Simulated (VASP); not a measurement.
# Na in VASP: single point with LDA

Aim: the single point of Na with LDA.

Everything below comes from runs of VASP 6.6.1. Logs are shortened: lines on timing, memory, paths and dates and some standing lists are left out, and cuts for length are marked.

## Step 1: The cell of the first run

The cell holds a slab with vacuum, 6 atoms: a = 4.282 Å, b = 4.282 Å, c = 26.705 Å, α = 90.00°, β = 90.00°, γ = 90.00°.

## Step 2: Single point, LDA

Contents of INCAR:

```
SYSTEM = Na
PREC = Accurate
ENCUT = 520
EDIFF = 1E-6
ISMEAR = -1
SIGMA = 0.05
LREAL = .False.
LASPH = .True.
NELM = 60
ALGO = Normal
ISIF = 2
LWAVE = .False.
LCHARG = .False.
GGA = CA
NBANDS = 30
```

Contents of KPOINTS:

```
regular mesh
0
Gamma
  8 8 1
  0 0 0
```

Contents of POSCAR:

```
Na
1.0
    4.2820000000      0.0000000000      0.0000000000
    0.0000000000      4.2820000000      0.0000000000
    0.0000000000      0.0000000000     26.7050000000
Na
6
Direct
    1.0000000000      1.0000000000      0.6784672897
    0.5000000000      0.5000000000      0.6097064892
    1.0000000000      1.0000000000      0.5400861260
    0.5000000000      0.5000000000      0.4599138740
    1.0000000000      1.0000000000      0.3902935108
    0.5000000000      0.5000000000      0.3215327103
```

Potentials or basis: VASP PAW LDA potentials, release 64 (Na_pv).

On the command line:

```
$ cat potpaw_LDA.64/Na_pv/POTCAR > POTCAR
$ mpirun -np 1 vasp_std > vasp.out
```

OUTCAR:

```text
SYSTEM = Na
   PREC = Accurate
   ENCUT = 520
   EDIFF = 1E-6
   ISMEAR = -1
   LREAL = .False.
   LASPH = .True.
   NELM = 60
   ISIF = 2
   GGA = CA

 ion  position               nearest neighbor table
   1  0.000  0.000  0.678-
   2  0.500  0.500  0.610-
   3  0.000  0.000  0.540-
   4  0.500  0.500  0.460-
   5  0.000  0.000  0.390-
   6  0.500  0.500  0.322-

  LATTYP: Found a simple tetragonal cell.
 ALAT       =     4.2820000000
 C/A-ratio  =     6.2365716955

  Lattice vectors:

 A1 = (   4.2820000000,   0.0000000000,   0.0000000000)
 A2 = (   0.0000000000,   4.2820000000,   0.0000000000)
 A3 = (   0.0000000000,   0.0000000000,  26.7050000000)

Analysis of symmetry for initial positions (statically):
=====================================================================
 Subroutine PRICEL returns:
 Original cell was already a primitive cell.

 Routine SETGRP: Setting up the symmetry group for a
 simple tetragonal supercell.

 Subroutine GETGRP returns: Found 16 space group operations
 (whereof  8 operations were pure point group operations)
 out of a pool of 16 trial point group operations.

The static configuration has the point symmetry C_4v.
 The point group associated with its full space group is D_4h.

Analysis of symmetry for dynamics (positions and initial velocities):
=====================================================================
 Subroutine PRICEL returns:
 Original cell was already a primitive cell.

 Routine SETGRP: Setting up the symmetry group for a
 simple tetragonal supercell.

 Subroutine GETGRP returns: Found 16 space group operations
 (whereof  8 operations were pure point group operations)
 out of a pool of 16 trial point group operations.

The dynamic configuration has the point symmetry C_4v.
 The point group associated with its full space group is D_4h.

 Subroutine INISYM returns: Found 16 space group operations
 (whereof  8 operations are pure point group operations),
 and found     1 'primitive' translations

----------------------------------------------------------------------------------------

                                     Primitive cell

  volume of cell :     489.6502

  direct lattice vectors                    reciprocal lattice vectors
     4.282000000  0.000000000  0.000000000     0.233535731  0.000000000  0.000000000
     0.000000000  4.282000000  0.000000000     0.000000000  0.233535731  0.000000000
     0.000000000  0.000000000 26.705000000     0.000000000  0.000000000  0.037446171

  length of vectors
     4.282000000  4.282000000 26.705000000     0.233535731  0.233535731  0.037446171

  position of ions in fractional coordinates (direct lattice)
     0.000000000  0.000000000  0.678467290
     0.500000000  0.500000000  0.609706489
     0.000000000  0.000000000  0.540086126
     0.500000000  0.500000000  0.459913874
     0.000000000  0.000000000  0.390293511
     0.500000000  0.500000000  0.321532710

  ion indices of the primitive-cell ions
   primitive index   ion index
                 1           1
                 2           2
                 3           3
                 4           4
                 5           5
                 6           6

----------------------------------------------------------------------------------------

 KPOINTS: regular mesh

Automatic generation of k-mesh.
 Grid dimensions read from file:
 generate k-points for:    8    8    1

 Generating k-lattice:

  Cartesian coordinates                     Fractional coordinates (reciprocal lattice)
     0.029191966  0.000000000  0.000000000     0.125000000  0.000000000  0.000000000
     0.000000000  0.029191966  0.000000000     0.000000000  0.125000000  0.000000000
     0.000000000  0.000000000  0.037446171     0.000000000  0.000000000  1.000000000

  Length of vectors
     0.029191966  0.029191966  0.037446171

  Shift w.r.t. Gamma in fractional coordinates (k-lattice)
     0.000000000  0.000000000  0.000000000

 Subroutine IBZKPT returns following result:
 ===========================================

 Found     15 irreducible k-points:

 Following reciprocal coordinates:
            Coordinates               Weight
  0.000000  0.000000  0.000000      1.000000
  0.125000  0.000000  0.000000      4.000000
  0.250000  0.000000  0.000000      4.000000
  0.375000  0.000000  0.000000      4.000000
  0.500000  0.000000  0.000000      2.000000
  0.125000  0.125000  0.000000      4.000000
  0.250000  0.125000  0.000000      8.000000
  0.375000  0.125000  0.000000      8.000000
  0.500000  0.125000  0.000000      4.000000
  0.250000  0.250000  0.000000      4.000000
  0.375000  0.250000  0.000000      8.000000
  0.500000  0.250000  0.000000      4.000000
  0.375000  0.375000  0.000000      4.000000
  0.500000  0.375000  0.000000      4.000000
  0.500000  0.500000  0.000000      1.000000
   k-points           NKPTS =     15   k-points in BZ     NKDIM =     15   number of bands    NBANDS=     30
   number of dos      NEDOS =    301   number of ions     NIONS =      6
   total plane-waves  NPLWV = 204800
   dimension x,y,z NGX =    32 NGY =   32 NGZ =  200
   dimension x,y,z NGXF=    64 NGYF=   64 NGZF=  400
   ions per type =               6
   NGX,Y,Z   is equivalent  to a cutoff of  12.42, 12.42, 12.45 a.u.
   NGXF,Y,Z  is equivalent  to a cutoff of  24.85, 24.85, 24.90 a.u.
 SYSTEM =  Na
   PREC   = accura    normal or accurate (medium, high low for compatibility)
   ISTART =      0    job   : 0-new  1-cont  2-samecut
   ICHARG =      2    charge: 1-file 2-atom 10-const
   ISPIN  =      1    spin polarized calculation?
   LNONCOLLINEAR =      F non collinear calculations
   LSORBIT =      F    spin-orbit coupling
   LASPH  =      T    aspherical Exc in radial PAW
   ENCUT  =  520.0 eV  38.22 Ry    6.18 a.u.   7.96  7.96 49.65*2*pi/ulx,y,z
   NELM   =     60;   NELMIN=  2; NELMDL= -5     # of ELM steps
   EDIFF  = 0.1E-05   stopping-criterion for ELM
   LREAL  =      F    real-space projection
   EDIFFG = 0.1E-04   stopping-criterion for IOM
   NSW    =      0    number of steps for IOM
   IBRION =     -1    ionic relax: 0-MD 1-quasi-New 2-CG
   NFREE  =      0    steps in history (QN), initial steepest desc. (CG)
   ISIF   =      2    stress and relaxation
   ISYM   =      2    0-nonsym 1-usesym 2-fastsym
   POTIM  = 0.5000    time-step for ionic-motion
   TEBEG  =    0.0;   TEEND  =   0.0 temperature during run
   PSTRESS=    0.0 pullay stress
   NELECT =      42.0000    total number of electrons
   NUPDOWN=      -1.0000    fix difference up-down
   EMIN   =  10.00;   EMAX   =-10.00  energy-range for DOS
   EFERMI =   0.00;   METHOD = LEGACY
   ISMEAR =    -1;   SIGMA  =   0.05  broadening in eV -4-tet -1-fermi 0-gaus
   EFERMI_NEDOS =   21; number of points for ismear=-14 and -15
   IALGO  =     38    algorithm
   IMIX   =      4    mixing-type and parameters
     AMIX     =   0.40;   BMIX     =  1.00
     AMIX_MAG =   1.60;   BMIX_MAG =  1.00
  volume/ion in A,a.u.               =      81.61       550.72
  Fermi-wavevector in a.u.,A,eV,Ry     =   0.721987  1.364357  7.092241  0.521265
  Thomas-Fermi vector in A             =   1.811835
   LORBIT       =      0    0 simple, 1 ext, 2 COOP (PROOUT), +10 PAW based schemes
   GGA     = CA    functional components
   LHFCALC =     F    Hartree Fock is set to
   AEXX    =    0.0000 exact exchange contribution
   IVDW    =     0    specifies the selected vdW correction
   LEPSILON=     F    determine dielectric tensor
   LRPA    =     F    only Hartree local field effects (RPA)
 non-spin polarized calculation
  energy-cutoff  :      520.00
  volume of cell :      489.65
 maximum number of plane-waves:     13240
 NGX is ok and might be reduce to    32
   NGX = 15   NGY = 15   NGZ = 99

 number of electron      41.9999917 magnetization

 Free energy of the ion-electron system (eV)
  ---------------------------------------------------
  ext. energy  EPLUGINS =         0.00000000
  ---------------------------------------------------
  free energy    TOTEN  =        -8.08008432 eV

  energy without entropy =       -8.04470244  energy(sigma->0) =       -8.06239338

 E-fermi :  -1.3824     XC(G=0):  -3.6067

 val. band max:       -1.4554447978   @ k =   0.5000   0.2500   0.0000
 cond. band min:      -1.3786639502   @ k =   0.5000   0.3750   0.0000
 fundamental gap:      0.0767808477
 Fermi energy:        -1.3824290112

 k-point     1 :       0.0000    0.0000    0.0000
  band No.  band energies     occupation
      1     -26.7055      2.00000
      2     -26.7055      2.00000
      3     -26.6892      2.00000
      4     -26.6892      2.00000
      5     -26.6892      2.00000
      6     -26.6892      2.00000
[... 22 lines left out ...]
     29       3.1941      0.00000
     30       3.1941      0.00000

 k-point     2 :       0.1250    0.0000    0.0000
  band No.  band energies     occupation
      1     -26.7055      2.00000
      2     -26.7055      2.00000
      3     -26.6898      2.00000
      4     -26.6898      2.00000
      5     -26.6891      2.00000
      6     -26.6891      2.00000
[... 22 lines left out ...]
     29       2.1722      0.00000
     30       3.0758      0.00000

 k-point     3 :       0.2500    0.0000    0.0000
  band No.  band energies     occupation
      1     -26.7055      2.00000
      2     -26.7055      2.00000
      3     -26.6913      2.00000
      4     -26.6913      2.00000
      5     -26.6889      2.00000
      6     -26.6889      2.00000
[... 22 lines left out ...]
     29       2.3931      0.00000
     30       2.4365      0.00000

 k-point     4 :       0.3750    0.0000    0.0000
  band No.  band energies     occupation
      1     -26.7054      2.00000
      2     -26.7054      2.00000
      3     -26.6928      2.00000
      4     -26.6928      2.00000
      5     -26.6887      2.00000
      6     -26.6887      2.00000
[... 22 lines left out ...]
     29       2.2377      0.00000
     30       2.4349      0.00000

 k-point     5 :       0.5000    0.0000    0.0000
  band No.  band energies     occupation
      1     -26.7054      2.00000
      2     -26.7054      2.00000
      3     -26.6934      2.00000
      4     -26.6934      2.00000
      5     -26.6886      2.00000
      6     -26.6886      2.00000
[... 22 lines left out ...]
     29       2.4121      0.00000
     30       2.4121      0.00000
[... 229 lines left out ...]
     29       1.9482      0.00000
     30       1.9482      0.00000

 k-point    13 :       0.3750    0.3750    0.0000
  band No.  band energies     occupation
      1     -26.7049      2.00000
      2     -26.7049      2.00000
      3     -26.6926      2.00000
      4     -26.6926      2.00000
      5     -26.6925      2.00000
      6     -26.6925      2.00000
[... 22 lines left out ...]
     29       1.5190      0.00000
     30       1.7453      0.00000

 k-point    14 :       0.5000    0.3750    0.0000
  band No.  band energies     occupation
      1     -26.7048      2.00000
      2     -26.7048      2.00000
      3     -26.6932      2.00000
      4     -26.6932      2.00000
      5     -26.6925      2.00000
      6     -26.6925      2.00000
[... 22 lines left out ...]
     29       1.2436      0.00000
     30       1.2436      0.00000

 k-point    15 :       0.5000    0.5000    0.0000
  band No.  band energies     occupation
      1     -26.7047      2.00000
      2     -26.7047      2.00000
      3     -26.6932      2.00000
      4     -26.6932      2.00000
      5     -26.6932      2.00000
      6     -26.6932      2.00000
[... 22 lines left out ...]
     29       1.2668      0.00000
     30       1.2668      0.00000

------------------------ aborting loop because EDIFF is reached ----------------------------------------

  FORCE on cell =-STRESS in cart. coord.  units (eV):
  Direction    XX          YY          ZZ          XY          YZ          ZX
  --------------------------------------------------------------------------------------
  -------------------------------------------------------------------------------------
  Total       -1.2627363     -1.2627363     -0.1880544      0.0000000      0.0000000      0.0000000
  in kB       -4.1317814     -4.1317814     -0.6153302      0.0000000      0.0000000      0.0000000
  external PRESSURE =      -2.9596310 kB  Pullay stress =       0.0000000 kB

 VOLUME and BASIS-vectors are now :
 -----------------------------------------------------------------------------
  energy-cutoff  :      520.00
  volume of cell :      489.65
      direct lattice vectors                 reciprocal lattice vectors
     4.282000000  0.000000000  0.000000000     0.233535731  0.000000000  0.000000000
     0.000000000  4.282000000  0.000000000     0.000000000  0.233535731  0.000000000
     0.000000000  0.000000000 26.705000000     0.000000000  0.000000000  0.037446171

 POSITION                                       TOTAL-FORCE (eV/Angst)
 -----------------------------------------------------------------------------------
      0.00000      0.00000     18.11847         0.000000      0.000000      0.000395
      2.14100      2.14100     16.28221        -0.000000     -0.000000     -0.003277
      0.00000      0.00000     14.42300        -0.000000     -0.000000     -0.071770
      2.14100      2.14100     12.28200         0.000000      0.000000      0.071770
      0.00000      0.00000     10.42279         0.000000     -0.000000      0.003277
      2.14100      2.14100      8.58653        -0.000000     -0.000000     -0.000395
 -----------------------------------------------------------------------------------
    total drift:                                0.000000     -0.000000      0.000000

  FREE ENERGIE OF THE ION-ELECTRON SYSTEM (eV)
  ---------------------------------------------------
  free  energy   TOTEN  =        -8.0800843193 eV

  energy  without entropy=       -8.0447024445  energy(sigma->0) =       -8.06239338
```

It took 4 min on 1 thread of Intel Xeon Platinum 8488C (Sapphire Rapids), shared host; peak memory 0.42 GiB.

What came out:

```yaml
Free_energy: -8.0801 eV
Largest_force: 0.072 eV/Å
Band_gap_on_the_k_mesh: zero (bands 21 and 22 overlap by 1.65 eV)
```

Forces in eV/Å, atoms in the order of the input:
```
Na   0.000  0.000  0.000
Na   0.000  0.000 -0.003
Na   0.000  0.000 -0.072
Na   0.000  0.000  0.072
Na   0.000  0.000  0.003
Na   0.000  0.000  0.000
```

Levels at points of the mesh, in eV from the Fermi level:
| k point | band 18 | band 19 | band 20 | band 21 | band 22 | band 23 | band 24 | band 25 |
| --- | --- | --- | --- | --- | --- | --- | --- | --- |
| (0.00, 0.00, 0.00) | -24.93 | -3.20 | -2.63 | -1.60 | -0.46 | 0.69 | 1.77 | 2.47 |
| (0.50, 0.00, 0.00) | -24.93 | -1.12 | -1.12 | -0.57 | -0.57 | 0.43 | 0.43 | 1.54 |
| (0.50, 0.50, 0.00) | -24.93 | 0.70 | 0.70 | 1.08 | 1.08 | 1.20 | 1.20 | 1.66 |

Caveat: there is no dipole correction, which matters where the two faces differ.

The gap in the log of VASP goes by the Fermi energy; the results here count the filled bands.